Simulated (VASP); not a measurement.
# CrCuSe2: accuracy against cost in the SCF threshold and SCF solver, part 2 of 3

How sensitive are energy, pressure and forces of CrCuSe2 to the SCF threshold and SCF solver? The series runs use LDA. The start is a cell from a database of measured crystal structures.

VASP 6.6.1; LDA, spin-polarised from a ferromagnetic start; plane waves and PAW (Cr_pv, Cu, Se).

Still holding for the runs below: The cell holds one magnetic atom, so no antiferromagnetic order fits into it.

So far. Step 5 (SCF threshold: EDIFF = 1E-05): Against the run before the energy stays within 0.01 meV an atom; the pressure moves by +0.03 GPa, after 14 cycles in 69 s.

### 6. SCF threshold: EDIFF = 1E-06

INCAR

```
SYSTEM = CrCuSe2
PREC = Accurate
ENCUT = 400
EDIFF = 1E-06
NELM = 100
ISMEAR = -1
SIGMA = 0.05
LREAL = .FALSE.
ALGO = Normal
GGA = CA
NBANDS = 28
ISPIN = 2
MAGMOM = 3 0.6 0 0
LASPH = .TRUE.
LMAXMIX = 4
LORBIT = 11
LWAVE = .FALSE.
LCHARG = .FALSE.
KPAR = 4
ISIF = 2
```

POSCAR

```
CrCuSe2
1.0
    1.8380000000      3.1835093843      0.0000000000
   -1.8380000000      3.1835093843      0.0000000000
    0.0000000000     -2.1223395895      6.4566666667
Cr Cu Se
1 1 2
Direct
    0.0000000000      0.0000000000      0.0000000000
    0.1440000000      0.1440000000      0.4320000000
    0.2610000000      0.2610000000      0.7830000000
    0.7390000000      0.7390000000      0.2170000000
```

KPOINTS

```
Automatic mesh
0
Gamma
9 9 9
0 0 0
```

The projector-augmented-wave data sets are Cr_pv, Cu and Se (PBE family, release 64).

Launch:

```
> mpirun -np 4 vasp_std
```

Output:

```text
[... set-up lines as in an earlier step ...]
 entering main loop
       N       E                     dE             d eps       ncg     rms          rms(c)
[... 12 cycles as in an earlier step ...]
DAV:  13    -0.245335842059E+02   -0.16964E-04   -0.47080E-05 14212   0.727E-02    0.335E-02
DAV:  14    -0.245335874243E+02   -0.32183E-05   -0.82153E-06 13224   0.446E-02    0.169E-02
DAV:  15    -0.245335874263E+02   -0.19882E-08   -0.30472E-06  9684   0.230E-02
   1 F= -.24533587E+02 E0= -.24530934E+02  d E =-.530743E-02  mag=     2.9781
```

The job ended after 67 s (4 MPI ranks of Intel Xeon Platinum 8488C (Sapphire Rapids), shared host; peak memory 1.2 GiB; 4.4 min of CPU time).

OUTCAR, selected parts (step 6):

```text
  Total       -2.5755684     -2.5755684     -3.3335511      0.0000000     -0.0000000      0.0000000
  in kB      -54.6127032    -54.6127032    -70.6850704      0.0000000     -0.0000000      0.0000000
  external PRESSURE =     -59.9701589 kB  Pullay stress =       0.0000000 kB

 POSITION                                       TOTAL-FORCE (eV/Angst)
 -----------------------------------------------------------------------------------
      0.00000      0.00000      0.00000         0.000000     -0.000000     -0.636890
      0.00000      0.00000      2.78928         0.000000     -0.000000     -0.664487
      0.00000      0.00000      5.05557         0.000000      0.000000      0.849063
      0.00000      4.24468      1.40110         0.000000      0.000000      0.452314
 -----------------------------------------------------------------------------------
    total drift:                               -0.000000     -0.000020     -0.000046

  FREE ENERGIE OF THE ION-ELECTRON SYSTEM (eV)
  ---------------------------------------------------
  free  energy   TOTEN  =       -24.5335874263 eV

  energy  without entropy=      -24.5282799958  energy(sigma->0) =      -24.53093371

[... 3 parts as in an earlier step ...]

[... 1 further part left out ...]
[key lines of the parts left out:]
E-fermi :   5.0913
```

Against the run before the energy stays within 0.01 meV an atom; the pressure moves by -0.01 GPa, after 15 cycles in 67 s.

### 7. SCF threshold: EDIFF = 1E-08

INCAR: that of step 6 with these lines changed.

```diff
@@ -3,3 +3,3 @@
 ENCUT = 400
-EDIFF = 1E-06
+EDIFF = 1E-08
 NELM = 100
```

POSCAR is that of step 6.

KPOINTS is that of step 6.

Launch:

```
> mpirun -np 4 vasp_std
```

Output:

```text
[... set-up lines as in an earlier step ...]
 entering main loop
       N       E                     dE             d eps       ncg     rms          rms(c)
[... 13 cycles as in an earlier step ...]
DAV:  14    -0.245335874264E+02   -0.32204E-05   -0.82368E-06 13768   0.446E-02    0.169E-02
DAV:  15    -0.245335874476E+02   -0.21244E-07   -0.32112E-06 14484   0.229E-02    0.421E-03
DAV:  16    -0.245335876842E+02   -0.23660E-06   -0.27386E-07 14304   0.517E-03    0.220E-03
DAV:  17    -0.245335877075E+02   -0.23316E-07   -0.42869E-08 11844   0.262E-03    0.807E-04
DAV:  18    -0.245335877136E+02   -0.60941E-08   -0.18618E-08  7824   0.186E-03
   1 F= -.24533588E+02 E0= -.24530935E+02  d E =-.530590E-02  mag=     2.9782
```

Elapsed: 83 s, on 4 MPI ranks; peak memory 1.2 GiB; 5.4 min of CPU time.

OUTCAR, selected parts (step 7):

```text
  Total       -2.5814635     -2.5814635     -3.3386168     -0.0000000     -0.0000000      0.0000000
  in kB      -54.7377021    -54.7377021    -70.7924836     -0.0000000     -0.0000000      0.0000000
  external PRESSURE =     -60.0892960 kB  Pullay stress =       0.0000000 kB

 POSITION                                       TOTAL-FORCE (eV/Angst)
 -----------------------------------------------------------------------------------
      0.00000      0.00000      0.00000         0.000000     -0.000000     -0.637154
      0.00000      0.00000      2.78928         0.000000     -0.000000     -0.664106
      0.00000      0.00000      5.05557         0.000000      0.000000      0.848559
      0.00000      4.24468      1.40110         0.000000      0.000000      0.452701
 -----------------------------------------------------------------------------------
    total drift:                                0.000000     -0.000020      0.000142

  FREE ENERGIE OF THE ION-ELECTRON SYSTEM (eV)
  ---------------------------------------------------
  free  energy   TOTEN  =       -24.5335877136 eV

  energy  without entropy=      -24.5282818103  energy(sigma->0) =      -24.53093476

 magnetization (x)
# of ion       s       p       d       tot
------------------------------------------
    1        0.029   0.028   2.799   2.855
    2        0.006   0.002   0.001   0.009
    3       -0.003  -0.079   0.010  -0.072
    4        0.001  -0.031   0.010  -0.020
--------------------------------------------------
tot          0.032  -0.080   2.821   2.772

[... 2 parts as in an earlier step ...]

[... 1 further part left out ...]
[key lines of the parts left out:]
E-fermi :   5.0914
```

Against the run before the energy stays within 0.01 meV an atom; the pressure moves by -0.01 GPa, after 18 cycles in 83 s.

### 8. The SCF threshold series as a table

This step: convergence of LDA results with the threshold; plane waves and PAW (VASP 6.6.1).

This step runs nothing: it gathers the runs above.

Differences are taken from the run with EDIFF = 1E-08. Results of the series, by row:

| setting | status | energy less the reference (meV/atom) | pressure (GPa) | largest force difference (meV/Å) | moment (μB) | SCF cycles | wall time (s) |
| --- | --- | --- | --- | --- | --- | --- | --- |
| EDIFF = 0.01 | converged | -0.03045 | -6.565 | 17.2 | 2.988 | 10 | 58 |
| EDIFF = 0.001 | converged | 0.01946 | -6.476 | 22.3 | 2.981 | 11 | 57 |
| EDIFF = 1E-04 | converged | 0.00145 | -6.021 | 1.015 | 2.978 | 13 | 56 |
| EDIFF = 1E-05 | converged | -5.48e-4 | -5.99 | 1.064 | 2.978 | 14 | 69 |
| EDIFF = 1E-06 | converged | 2.62e-4 | -5.997 | 0.504 | 2.978 | 15 | 67 |
| EDIFF = 1E-08 | converged | 0 | -6.009 | 0 | 2.978 | 18 | 83 |

### 9. SCF solver: ALGO = Normal

This step: LDA, spin-polarised from a ferromagnetic start; plane waves and PAW (Cr_pv, Cu, Se) (VASP 6.6.1).

All solvers should reach one answer; they differ in cycles and robustness.

INCAR: that of step 7 with these lines changed.

```diff
@@ -3,3 +3,3 @@
 ENCUT = 400
-EDIFF = 1E-08
+EDIFF = 1E-06
 NELM = 100
```

POSCAR is that of step 7.

KPOINTS is that of step 7.

Launch:

```
> mpirun -np 4 vasp_std
```

Output:

```text
[... set-up lines as in an earlier step ...]
 entering main loop
       N       E                     dE             d eps       ncg     rms          rms(c)
[... 15 cycles as in an earlier step ...]
   1 F= -.24533587E+02 E0= -.24530934E+02  d E =-.530743E-02  mag=     2.9781
```

The job ended after 72 s (4 MPI ranks; peak memory 1.2 GiB; 4.7 min of CPU time).

From OUTCAR (step 9):

```text
   NELECT =      35.0000    total number of electrons

 E-fermi :   5.0913

 spin component 1
 k-point     1 :       0.0000    0.0000    0.0000
  band No.  band energies     occupation
    ...
     15       3.5600      1.00000
     16       3.5600      1.00000
     17       4.5935      0.99995
     18       5.0477      0.70522
     19       5.0477      0.70522
     20       6.7370      0.00000
     21       6.7370      0.00000
     22       7.0256      0.00000
     23       9.5617      0.00000
     24      10.6826      0.00000
    ...

 k-point     2 :       0.1111    0.0000    0.0000
  band No.  band energies     occupation
    ...
     15       3.4665      1.00000
     16       3.5519      1.00000
     17       4.5409      0.99998
     18       4.7728      0.99829
     19       5.0618      0.64329
     20       6.0745      0.00000
     21       6.5848      0.00000
     22       7.8661      0.00000
     23      10.2111      0.00000
     24      10.6824      0.00000
    ...

[... 13 parts as in an earlier step ...]

[... 14 further parts left out ...]
```

Numbers from this step:

| Quantity | Value |
| --- | --- |
| SCF cycles | 15 |
| pressure | -5.997 GPa |

The series starts at -6.1327 eV an atom and -6.00 GPa, after 15 cycles in 72 s.

### 10. SCF solver: ALGO = Fast

INCAR: that of step 9 with these lines changed.

```diff
@@ -8,3 +8,3 @@
 LREAL = .FALSE.
-ALGO = Normal
+ALGO = Fast
 GGA = CA
```

POSCAR is that of step 9.

KPOINTS is that of step 9.

Launch:

```
> mpirun -np 4 vasp_std
```

Output:

```text
[... set-up lines as in an earlier step ...]
 entering main loop
       N       E                     dE             d eps       ncg     rms          rms(c)
[... 5 cycles as in an earlier step ...]
RMM:   6    -0.261614253436E+02    0.66020E+00   -0.21527E+01 10842   0.484E+01    0.118E+01
RMM:   7    -0.246589234184E+02    0.15025E+01   -0.43032E+00 10651   0.248E+01    0.475E+00
RMM:   8    -0.245417259480E+02    0.11720E+00   -0.52060E-01 12160   0.770E+00    0.274E+00
RMM:   9    -0.245285802794E+02    0.13146E-01   -0.20734E-01 12738   0.346E+00    0.114E+00
[...]
RMM:  18    -0.245335851754E+02   -0.18850E-05   -0.17089E-05 11229   0.121E-02    0.129E-03
RMM:  19    -0.245335862276E+02   -0.10522E-05   -0.97168E-06  9952   0.902E-03    0.784E-04
RMM:  20    -0.245335868069E+02   -0.57927E-06   -0.53610E-06  9178   0.728E-03
   1 F= -.24533587E+02 E0= -.24530934E+02  d E =-.530594E-02  mag=     2.9782
```

Run time: 1.9 min. Hardware: 4 MPI ranks; peak memory 1.2 GiB; 7.4 min of CPU time.

OUTCAR, selected parts (step 10):

```text
  Total       -2.5800075     -2.5800075     -3.3374455     -0.0000000     -0.0000000      0.0000000
  in kB      -54.7068297    -54.7068297    -70.7676487     -0.0000000     -0.0000000      0.0000000
  external PRESSURE =     -60.0604361 kB  Pullay stress =       0.0000000 kB

 POSITION                                       TOTAL-FORCE (eV/Angst)
 -----------------------------------------------------------------------------------
      0.00000      0.00000      0.00000         0.000000     -0.000000     -0.637160
      0.00000      0.00000      2.78928         0.000000     -0.000000     -0.664120
      0.00000      0.00000      5.05557         0.000000      0.000000      0.848599
      0.00000      4.24468      1.40110         0.000000      0.000000      0.452681
 -----------------------------------------------------------------------------------
    total drift:                                0.000000     -0.000020      0.000048

  FREE ENERGIE OF THE ION-ELECTRON SYSTEM (eV)
  ---------------------------------------------------
  free  energy   TOTEN  =       -24.5335868069 eV

  energy  without entropy=      -24.5282808638  energy(sigma->0) =      -24.53093384

[... 3 parts as in an earlier step ...]

[... 1 further part left out ...]
[key lines of the parts left out:]
E-fermi :   5.0914
```

Against the first of the series the energy stays within 0.01 meV an atom; the pressure moves by -0.01 GPa, after 20 cycles in 1.9 min.

### 11. SCF solver: ALGO = VeryFast

INCAR: that of step 10 with these lines changed.

```diff
@@ -8,3 +8,3 @@
 LREAL = .FALSE.
-ALGO = Fast
+ALGO = VeryFast
 GGA = CA
```

POSCAR is that of step 10.

KPOINTS is that of step 10.

Launch:

```
> mpirun -np 4 vasp_std
```

Output:

```text
[... set-up lines as in an earlier step ...]
 entering main loop
       N       E                     dE             d eps       ncg     rms          rms(c)
RMM:   1     0.322929575785E+03    0.32293E+03   -0.10418E+04  4760   0.971E+02
RMM:   2    -0.568676639293E+02   -0.37980E+03   -0.35556E+03  4760   0.292E+02
RMM:   3     0.192234238458E+01    0.58790E+02   -0.31791E+02  4760   0.186E+02
RMM:   4    -0.165741060866E+02   -0.18496E+02   -0.87921E+01  4760   0.117E+02
[...]
RMM:  21    -0.245335830994E+02   -0.12184E-04   -0.13552E-04 14352   0.659E-02    0.214E-02
RMM:  22    -0.245335866415E+02   -0.35422E-05   -0.25261E-05 12787   0.248E-02    0.898E-03
RMM:  23    -0.245335874131E+02   -0.77155E-06   -0.57007E-06 10739   0.154E-02
   1 F= -.24533587E+02 E0= -.24530935E+02  d E =-.530482E-02  mag=     2.9782
```

The job ended after 1.8 min (4 MPI ranks; peak memory 1.2 GiB; 7.1 min of CPU time).

OUTCAR, selected parts (step 11):

```text
  Total       -2.5797066     -2.5797066     -3.3373259      0.0000000     -0.0000000      0.0000000
  in kB      -54.7004502    -54.7004502    -70.7651119      0.0000000     -0.0000000      0.0000000
  external PRESSURE =     -60.0553375 kB  Pullay stress =       0.0000000 kB

 POSITION                                       TOTAL-FORCE (eV/Angst)
 -----------------------------------------------------------------------------------
      0.00000      0.00000      0.00000         0.000000     -0.000000     -0.636973
      0.00000      0.00000      2.78928         0.000000     -0.000000     -0.664210
      0.00000      0.00000      5.05557         0.000000      0.000000      0.848478
      0.00000      4.24468      1.40110         0.000000      0.000000      0.452706
 -----------------------------------------------------------------------------------
    total drift:                                0.000000     -0.000020     -0.000434

  FREE ENERGIE OF THE ION-ELECTRON SYSTEM (eV)
  ---------------------------------------------------
  free  energy   TOTEN  =       -24.5335874131 eV

  energy  without entropy=      -24.5282825944  energy(sigma->0) =      -24.53093500

[... 3 parts as in an earlier step ...]

[... 1 further part left out ...]
[key lines of the parts left out:]
E-fermi :   5.0913
```

Against the first of the series the energy stays within 0.01 meV an atom; the pressure moves by -0.01 GPa, after 23 cycles in 1.8 min.

### 12. SCF solver: ALGO = All

INCAR: that of step 11 with these lines changed.

```diff
@@ -8,3 +8,3 @@
 LREAL = .FALSE.
-ALGO = VeryFast
+ALGO = All
 GGA = CA
```

POSCAR is that of step 11.

KPOINTS is that of step 11.

Launch:

```
> mpirun -np 4 vasp_std
```

Output:

```text
[... set-up lines as in an earlier step ...]
 entering main loop
       N       E                     dE             d eps       ncg     rms           ort
DAV:   1     0.242032780479E+03    0.24203E+03   -0.15475E+04  2380   0.130E+03
DAV:   2    -0.764237350026E+01   -0.24968E+03   -0.23525E+03  2380   0.299E+02
DAV:   3    -0.261832913789E+02   -0.18541E+02   -0.17747E+02  2380   0.891E+01
DAV:   4    -0.267941588696E+02   -0.61087E+00   -0.60798E+00  2380   0.159E+01
DAV:   5    -0.268216269567E+02   -0.27468E-01   -0.27452E-01  2380   0.350E+00
SDA:   6    -0.139569678071E+02    0.12865E+02   -0.27452E-01  2380   0.115E+03   0.000E+00
 gam= 0.000 g(H,U,f)=  0.740E+02 0.387E+02 0.192E+01 ort(H,U,f) = 0.000E+00 0.000E+00 0.000E+00
 gam= 0.000 trial= 0.400  step=  0.1542 mean=  0.4000
CGA:   7    -0.218504818002E+02   -0.78935E+01   -0.88321E+01  2380   0.200E+02  -0.844E+01
 gam= 0.175 g(H,U,f)=  0.114E+02 0.846E+01 0.171E+00 ort(H,U,f) =-0.184E+02 0.962E+01 0.389E+00
 gam= 0.175 trial= 0.375  step=  0.1451 mean=  0.3754
[...]
gam= 0.405 trial= 0.338  step=  0.5289 mean=  0.3382
CGA:  27    -0.245335797871E+02   -0.48294E-05   -0.48155E-05  2380   0.179E-04   0.182E-06
 gam= 0.989 g(H,U,f)=  0.147E-04 0.314E-05 0.917E-07 ort(H,U,f) =-0.547E-06 0.619E-06 0.110E-06
 gam= 0.989 trial= 0.357  step=  0.3192 mean=  0.3572
CGA:  28    -0.245335826770E+02   -0.28899E-05   -0.28926E-05  2380   0.105E-04   0.169E-06
 gam= 0.584 g(H,U,f)=  0.555E-05 0.477E-05 0.171E-06 ort(H,U,f) = 0.228E-05-0.216E-05 0.414E-07
 gam= 0.584 trial= 0.353  step=  0.3863 mean=  0.3534
CGA:  29    -0.245335847241E+02   -0.20471E-05   -0.20451E-05  2380   0.486E-05   0.110E-06
 gam= 0.464 g(H,U,f)=  0.366E-05 0.118E-05 0.312E-07 ort(H,U,f) = 0.542E-06-0.463E-06 0.308E-07
 gam= 0.464 trial= 0.357  step=  0.4684 mean=  0.3567
CGA:  30    -0.245335858778E+02   -0.11537E-05   -0.11508E-05  2380   0.453E-05   0.411E-07
 gam= 0.933 g(H,U,f)=  0.298E-05 0.151E-05 0.410E-07 ort(H,U,f) =-0.202E-06 0.235E-06 0.858E-08
 gam= 0.933 trial= 0.368  step=  0.2982 mean=  0.3679
CGA:  31    -0.245335865587E+02   -0.68092E-06   -0.68181E-06  2380   0.201E-05   0.222E-07
 gam= 0.444 g(H,U,f)=  0.116E-05 0.824E-06 0.328E-07 ort(H,U,f) = 0.392E-06-0.338E-06-0.321E-07
 gam= 0.444 trial= 0.361  step=  0.5249 mean=  0.3609
 final diagonalization occupied
   1 F= -.24533587E+02 E0= -.24530931E+02  d E =-.531104E-02  mag=     2.9782
```

Wall time 1.9 min (4 MPI ranks); peak memory 2 GiB.

OUTCAR, selected parts (step 12):

```text
  Total       -2.5680741     -2.5680741     -3.3251201      0.0000000     -0.0000000      0.0000000
  in kB      -54.4537916    -54.4537916    -70.5062986      0.0000000     -0.0000000      0.0000000
  external PRESSURE =     -59.8046273 kB  Pullay stress =       0.0000000 kB

 POSITION                                       TOTAL-FORCE (eV/Angst)
 -----------------------------------------------------------------------------------
      0.00000      0.00000      0.00000         0.000000     -0.000000     -0.636565
      0.00000      0.00000      2.78928         0.000000     -0.000000     -0.665032
      0.00000      0.00000      5.05557         0.000000      0.000000      0.847864
      0.00000      4.24468      1.40110         0.000000      0.000000      0.453733
 -----------------------------------------------------------------------------------
    total drift:                                0.000000     -0.000020     -0.000828

  FREE ENERGIE OF THE ION-ELECTRON SYSTEM (eV)
  ---------------------------------------------------
  free  energy   TOTEN  =       -24.5335865587 eV

  energy  without entropy=      -24.5282755183  energy(sigma->0) =      -24.53093104

 magnetization (x)
# of ion       s       p       d       tot
------------------------------------------
    1        0.029   0.028   2.799   2.855
    2        0.006   0.002   0.001   0.009
    3       -0.003  -0.079   0.010  -0.072
    4        0.001  -0.031   0.010  -0.020
--------------------------------------------------
tot          0.032  -0.081   2.821   2.772

[... 2 parts as in an earlier step ...]

[... 1 further part left out ...]
[key lines of the parts left out:]
E-fermi :   5.0912
```

Against the first of the series the energy stays within 0.01 meV an atom; the pressure moves by +0.02 GPa, after 31 cycles in 1.9 min.

(Part 2 of 3 ends here.)

[Lines on the potential files, build, host, timing and source positions are cut from VASP's logs without a mark.]

[Logs are printed without paths, hosts, clocks, repeated set-up lines and the standing remarks that a program may print on its own settings, such as how far it seeks lower states.]

[Hosts, paths, dates, database ids (printed as entryN), source tags and the programs' standing remarks are cut or masked in the printed files.]

[A measured line is paired with the nearest computed mode of its activity, which favours agreement.]

[In band tables of VASP the shares of atoms and orbitals are scaled to a sum of 1 inside the atoms' spheres.]
